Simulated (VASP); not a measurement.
# ZrTi2 (P6/mmm) in VASP: notebook

Runs on ZrTi2. Level: PBEsol. Tasks: single point.

Everything below comes from runs of VASP 6.6.1. Logs are shortened: lines on timing, memory, paths and dates and some standing lists are left out, and cuts for length are marked.

## Step 1: The crystal as given

The structure is hexagonal, space group P6/mmm (No. 191). Conventional cell: a = 4.724 Å, b = 4.724 Å, c = 3.003 Å, α = 90.00°, β = 90.00°, γ = 120.00°. Zr (site symmetry 6/mmm) has 2 Zr at 3.00 Å and 12 Ti at 3.11 Å as nearest neighbours. Around Ti (site symmetry -6m2) lie 5 Ti at 2.73 to 3.00 Å and 6 Zr at 3.11 Å.

The cell comes from a database or a generator and needn't be the stable form of this composition.

## Step 2: Single point, PBEsol

The input, INCAR:

```
SYSTEM = ZrTi2
ALGO = Normal ; EDIFF = 1E-6
ENCUT = 520 ; GGA = PS
ISIF = 2 ; ISMEAR = -1
LASPH = .TRUE. ; LCHARG = .FALSE.
LREAL = .FALSE. ; LWAVE = .FALSE.
NBANDS = 25 ; NELM = 100
PREC = Accurate ; SIGMA = 0.05
```

The input, KPOINTS:

```
k-points
0
G
  7 7 10
  0 0 0
```

The input, POSCAR:

```
ZrTi2
1.0
    4.7244142807      0.0000000000      0.0000000000
   -2.3622071403      4.0914627851      0.0000000000
    0.0000000000      0.0000000000      3.0034453200
Zr Ti
1 2
Direct
    0.0000000000      0.0000000000      0.0000000000
    0.6666666667      0.3333333333      0.5000000000
    0.3333333333      0.6666666667      0.5000000000
```

Potentials or basis: VASP PAW PBE potentials, release 64 (Zr_sv, Ti_sv).

Run with:

```bash
$ cat potpaw_PBE.64/Zr_sv/POTCAR potpaw_PBE.64/Ti_sv/POTCAR > POTCAR
$ mpirun -np 1 vasp_std > vasp.out
```

OUTCAR:

```text
SYSTEM = ZrTi2
   EDIFF = 1E-6
   ENCUT = 520
   GGA = PS
   ISIF = 2
   ISMEAR = -1
   LASPH = .TRUE.
   LREAL = .FALSE.
   NELM = 100
   PREC = Accurate

 ion  position               nearest neighbor table
   1  0.000  0.000  0.000-   2 3.11   3 3.11   2 3.11   3 3.11   3 3.11   3 3.11   2 3.11   2 3.11
                             2 3.11   2 3.11   3 3.11   3 3.11
   2  0.667  0.333  0.500-   3 2.73   3 2.73   3 2.73   1 3.11   1 3.11   1 3.11   1 3.11   1 3.11
                             1 3.11
   3  0.333  0.667  0.500-   2 2.73   2 2.73   2 2.73   1 3.11   1 3.11   1 3.11   1 3.11   1 3.11
                             1 3.11

  LATTYP: Found a hexagonal cell.
 ALAT       =     4.7244142807
 C/A-ratio  =     0.6357286092

  Lattice vectors:

 A1 = (   4.7244142807,   0.0000000000,   0.0000000000)
 A2 = (  -2.3622071403,   4.0914627851,   0.0000000000)
 A3 = (   0.0000000000,   0.0000000000,   3.0034453200)

Analysis of symmetry for initial positions (statically):
=====================================================================
 Subroutine PRICEL returns:
 Original cell was already a primitive cell.

 Routine SETGRP: Setting up the symmetry group for a
 hexagonal supercell.

 Subroutine GETGRP returns: Found 24 space group operations
 (whereof 24 operations were pure point group operations)
 out of a pool of 24 trial point group operations.

The static configuration has the point symmetry D_6h.

Analysis of symmetry for dynamics (positions and initial velocities):
=====================================================================
 Subroutine PRICEL returns:
 Original cell was already a primitive cell.

 Routine SETGRP: Setting up the symmetry group for a
 hexagonal supercell.

 Subroutine GETGRP returns: Found 24 space group operations
 (whereof 24 operations were pure point group operations)
 out of a pool of 24 trial point group operations.

The dynamic configuration has the point symmetry D_6h.

 Subroutine INISYM returns: Found 24 space group operations
 (whereof 24 operations are pure point group operations),
 and found     1 'primitive' translations

----------------------------------------------------------------------------------------

                                     Primitive cell

  volume of cell :      58.0559

  direct lattice vectors                    reciprocal lattice vectors
     4.724414281  0.000000000  0.000000000     0.211666450  0.122205682  0.000000000
    -2.362207140  4.091462785  0.000000000     0.000000000  0.244411364  0.000000000
     0.000000000  0.000000000  3.003445320     0.000000000  0.000000000  0.332950959

  length of vectors
     4.724414281  4.724414281  3.003445320     0.244411364  0.244411364  0.332950959

  position of ions in fractional coordinates (direct lattice)
     0.000000000  0.000000000  0.000000000
     0.666666667  0.333333333  0.500000000
     0.333333333  0.666666667  0.500000000

  ion indices of the primitive-cell ions
   primitive index   ion index
                 1           1
                 2           2
                 3           3

----------------------------------------------------------------------------------------

 KPOINTS: k-points

Automatic generation of k-mesh.
 Grid dimensions read from file:
 generate k-points for:    7    7   10

 Generating k-lattice:

  Cartesian coordinates                     Fractional coordinates (reciprocal lattice)
     0.030238064  0.017457955  0.000000000     0.142857143  0.000000000  0.000000000
     0.000000000  0.034915909  0.000000000     0.000000000  0.142857143  0.000000000
     0.000000000  0.000000000  0.033295096     0.000000000  0.000000000  0.100000000

  Length of vectors
     0.034915909  0.034915909  0.033295096

  Shift w.r.t. Gamma in fractional coordinates (k-lattice)
     0.000000000  0.000000000  0.000000000

 Subroutine IBZKPT returns following result:
 ===========================================

 Found     48 irreducible k-points:

 Following reciprocal coordinates:
            Coordinates               Weight
  0.000000  0.000000  0.000000      1.000000
  0.142857  0.000000  0.000000      6.000000
  0.285714  0.000000  0.000000      6.000000
  0.428571  0.000000  0.000000      6.000000
  0.142857  0.142857  0.000000      6.000000
  0.285714  0.142857  0.000000     12.000000
[... 16 lines left out ...]
  0.428571  0.142857  0.200000     12.000000
  0.285714  0.285714  0.200000     12.000000
 [... further k-points ...]
   k-points           NKPTS =     48   k-points in BZ     NKDIM =     48   number of bands    NBANDS=     25
   number of dos      NEDOS =    301   number of ions     NIONS =      3
   total plane-waves  NPLWV =  31104
   dimension x,y,z NGX =    36 NGY =   36 NGZ =   24
   dimension x,y,z NGXF=    72 NGYF=   72 NGZF=   48
   ions per type =               1   2
   NGX,Y,Z   is equivalent  to a cutoff of  12.67, 12.67, 13.28 a.u.
   NGXF,Y,Z  is equivalent  to a cutoff of  25.34, 25.34, 26.57 a.u.
 SYSTEM =  ZrTi2
   PREC   = accura    normal or accurate (medium, high low for compatibility)
   ISTART =      0    job   : 0-new  1-cont  2-samecut
   ICHARG =      2    charge: 1-file 2-atom 10-const
   ISPIN  =      1    spin polarized calculation?
   LNONCOLLINEAR =      F non collinear calculations
   LSORBIT =      F    spin-orbit coupling
   LASPH  =      T    aspherical Exc in radial PAW
   ENCUT  =  520.0 eV  38.22 Ry    6.18 a.u.   8.78  8.78  5.58*2*pi/ulx,y,z
   NELM   =    100;   NELMIN=  2; NELMDL= -5     # of ELM steps
   EDIFF  = 0.1E-05   stopping-criterion for ELM
   LREAL  =      F    real-space projection
   EDIFFG = 0.1E-04   stopping-criterion for IOM
   NSW    =      0    number of steps for IOM
   IBRION =     -1    ionic relax: 0-MD 1-quasi-New 2-CG
   NFREE  =      0    steps in history (QN), initial steepest desc. (CG)
   ISIF   =      2    stress and relaxation
   ISYM   =      2    0-nonsym 1-usesym 2-fastsym
   POTIM  = 0.5000    time-step for ionic-motion
   TEBEG  =    0.0;   TEEND  =   0.0 temperature during run
   PSTRESS=    0.0 pullay stress
   NELECT =      36.0000    total number of electrons
   NUPDOWN=      -1.0000    fix difference up-down
   EMIN   =  10.00;   EMAX   =-10.00  energy-range for DOS
   EFERMI =   0.00;   METHOD = LEGACY
   ISMEAR =    -1;   SIGMA  =   0.05  broadening in eV -4-tet -1-fermi 0-gaus
   EFERMI_NEDOS =   21; number of points for ismear=-14 and -15
   IALGO  =     38    algorithm
   IMIX   =      4    mixing-type and parameters
     AMIX     =   0.40;   BMIX     =  1.00
     AMIX_MAG =   1.60;   BMIX_MAG =  1.00
  volume/ion in A,a.u.               =      19.35       130.59
  Fermi-wavevector in a.u.,A,eV,Ry     =   1.396026  2.638107 26.516246  1.948889
  Thomas-Fermi vector in A             =   2.519421
   LORBIT       =      0    0 simple, 1 ext, 2 COOP (PROOUT), +10 PAW based schemes
   GGA     = PS    functional components
   LHFCALC =     F    Hartree Fock is set to
   AEXX    =    0.0000 exact exchange contribution
   IVDW    =     0    specifies the selected vdW correction
   LEPSILON=     F    determine dielectric tensor
   LRPA    =     F    only Hartree local field effects (RPA)
 non-spin polarized calculation
  energy-cutoff  :      520.00
  volume of cell :       58.06
 maximum number of plane-waves:      1577
 NGX is ok and might be reduce to    36
   NGX = 17   NGY = 17   NGZ = 11

 number of electron      36.0000002 magnetization

 Free energy of the ion-electron system (eV)
  ---------------------------------------------------
  ext. energy  EPLUGINS =         0.00000000
  ---------------------------------------------------
  free energy    TOTEN  =       -25.66836493 eV

  energy without entropy =      -25.64260416  energy(sigma->0) =      -25.65548454

 E-fermi :   8.4011     XC(G=0): -11.4545

 val. band max:        8.3898594389   @ k =   0.2857   0.2857   0.4000
 cond. band min:       8.4244106548   @ k =   0.2857   0.1429   0.0000
 fundamental gap:      0.0345512159
 Fermi energy:         8.4010728489

 k-point     1 :       0.0000    0.0000    0.0000
  band No.  band energies     occupation
      1     -48.1512      2.00000
      2     -48.0230      2.00000
      3     -40.0777      2.00000
      4     -24.6477      2.00000
      5     -24.6477      2.00000
      6     -24.3800      2.00000
[... 17 lines left out ...]
     24       9.8853      0.00000
     25      10.3541      0.00000

 k-point     2 :       0.1429    0.0000    0.0000
  band No.  band energies     occupation
      1     -48.1456      2.00000
      2     -48.0286      2.00000
      3     -40.0779      2.00000
      4     -24.6570      2.00000
      5     -24.6346      2.00000
      6     -24.3757      2.00000
[... 17 lines left out ...]
     24       9.9867      0.00000
     25      10.6341      0.00000

 k-point     3 :       0.2857    0.0000    0.0000
  band No.  band energies     occupation
      1     -48.1305      2.00000
      2     -48.0439      2.00000
      3     -40.0783      2.00000
      4     -24.6766      2.00000
      5     -24.5979      2.00000
      6     -24.3641      2.00000
[... 17 lines left out ...]
     24      10.5194      0.00000
     25      10.9302      0.00000

 k-point     4 :       0.4286    0.0000    0.0000
  band No.  band energies     occupation
      1     -48.1124      2.00000
      2     -48.0620      2.00000
      3     -40.0786      2.00000
      4     -24.6913      2.00000
      5     -24.5554      2.00000
      6     -24.3504      2.00000
[... 17 lines left out ...]
     24      10.5201      0.00000
     25      11.1948      0.00000
[... 477 lines left out ...]
 k-point    22 :       0.2857    0.1429    0.2000
  band No.  band energies     occupation
      1     -48.1076      2.00000
      2     -48.0476      2.00000
      3     -40.0446      2.00000
      4     -24.6770      2.00000
      5     -24.5471      2.00000
      6     -24.4491      2.00000
[... 17 lines left out ...]
     24      10.5547      0.00000
     25      10.8438      0.00000

 k-point    23 :       0.4286    0.1429    0.2000
  band No.  band energies     occupation
      1     -48.0946      2.00000
      2     -48.0607      2.00000
      3     -40.0447      2.00000
      4     -24.6845      2.00000
      5     -24.5152      2.00000
      6     -24.4389      2.00000
[... 17 lines left out ...]
     24      10.7848      0.00000
     25      10.8527      0.00000

 k-point    24 :       0.2857    0.2857    0.2000
  band No.  band energies     occupation
      1     -48.0894      2.00000
      2     -48.0659      2.00000
      3     -40.0447      2.00000
      4     -24.6900      2.00000
      5     -24.4822      2.00000
      6     -24.4347      2.00000
[... 17 lines left out ...]
     24      10.8445      0.00000
     25      10.9162      0.00000

 [... further k-points ...]
[... 5 lines left out ...]
  --------------------------------------------------------------------------------------
  -------------------------------------------------------------------------------------
  Total       -1.5393734     -1.5393734     -1.2027485     -0.0000000      0.0000000      0.0000000
  in kB      -42.4823223    -42.4823223    -33.1924346     -0.0000000      0.0000000      0.0000000
  external PRESSURE =     -39.3856931 kB  Pullay stress =       0.0000000 kB

 VOLUME and BASIS-vectors are now :
 -----------------------------------------------------------------------------
  energy-cutoff  :      520.00
  volume of cell :       58.06
      direct lattice vectors                 reciprocal lattice vectors
     4.724414281  0.000000000  0.000000000     0.211666450  0.122205682  0.000000000
    -2.362207140  4.091462785  0.000000000     0.000000000  0.244411364  0.000000000
     0.000000000  0.000000000  3.003445320     0.000000000  0.000000000  0.332950959

 POSITION                                       TOTAL-FORCE (eV/Angst)
 -----------------------------------------------------------------------------------
      0.00000      0.00000      0.00000        -0.000000      0.000000      0.000000
      2.36221      1.36382      1.50172         0.000000      0.000000      0.000000
     -0.00000      2.72764      1.50172        -0.000000      0.000000     -0.000000
 -----------------------------------------------------------------------------------
    total drift:                                0.000000      0.000000     -0.000000

  FREE ENERGIE OF THE ION-ELECTRON SYSTEM (eV)
  ---------------------------------------------------
  free  energy   TOTEN  =       -25.6683649294 eV

  energy  without entropy=      -25.6426041576  energy(sigma->0) =      -25.65548454
```

It took 64 s on 1 thread of AMD EPYC 9R14 (Zen 4), shared host; peak memory 0.18 GiB.

Results:

```
Free energy            : -25.6684 eV
Pressure               : -3.9 GPa
Band gap on the k mesh : none (metal or under the smearing width)
```

Stress tensor (GPa, compression positive):
```
-4.25  0.00  0.00
 0.00 -4.25  0.00
 0.00  0.00 -3.32
```

Caveat: the PAW data sets were made with another functional, which shifts forces and pressure a little.

## Step 3: Single point, PBEsol

The input, INCAR:

```
PREC = Accurate
ENCUT = 520
EDIFF = 1E-6
ISMEAR = -1
SIGMA = 0.05
LREAL = F
LASPH = T
NELM = 60
ALGO = Normal
ISIF = 2
LWAVE = F
LCHARG = T
GGA = PS
LELF = T
LVHAR = T
NBANDS = 25
```

The input, KPOINTS:

```
Automatic mesh
0
Gamma
  7 7 10
```

POSCAR is that of step 2.

Potentials or basis: VASP PAW PBE potentials, release 64 (Zr_sv, Ti_sv).

Run with:

```bash
$ cat potpaw_PBE.64/Zr_sv/POTCAR potpaw_PBE.64/Ti_sv/POTCAR > POTCAR
$ mpirun -np 1 vasp_std > vasp.out
```

Wall time 55 s (1 thread of AMD EPYC 9R14 (Zen 4), shared host); peak memory 0.18 GiB.

It converged, with:

```
Free energy            : -25.6684 eV
Pressure               : -3.9 GPa
Band gap on the k mesh : none (metal or under the smearing width)
```

Stress tensor (GPa, compression positive):
```
-4.25  0.00  0.00
 0.00 -4.25  0.00
 0.00  0.00 -3.32
```

Levels at points of the mesh, in eV from the Fermi level:
```tsv
k point	band 16	band 17	band 18	band 19	band 20	band 21
(0.00, 0.00, 0.00)	-0.97	-0.30	-0.30	-0.04	0.88	1.37
(0.00, 0.00, 0.50)	-2.02	-2.02	-2.02	0.99	0.99	1.16
```

Caveat: the PAW data sets were made with another functional, which shifts forces and pressure a little.
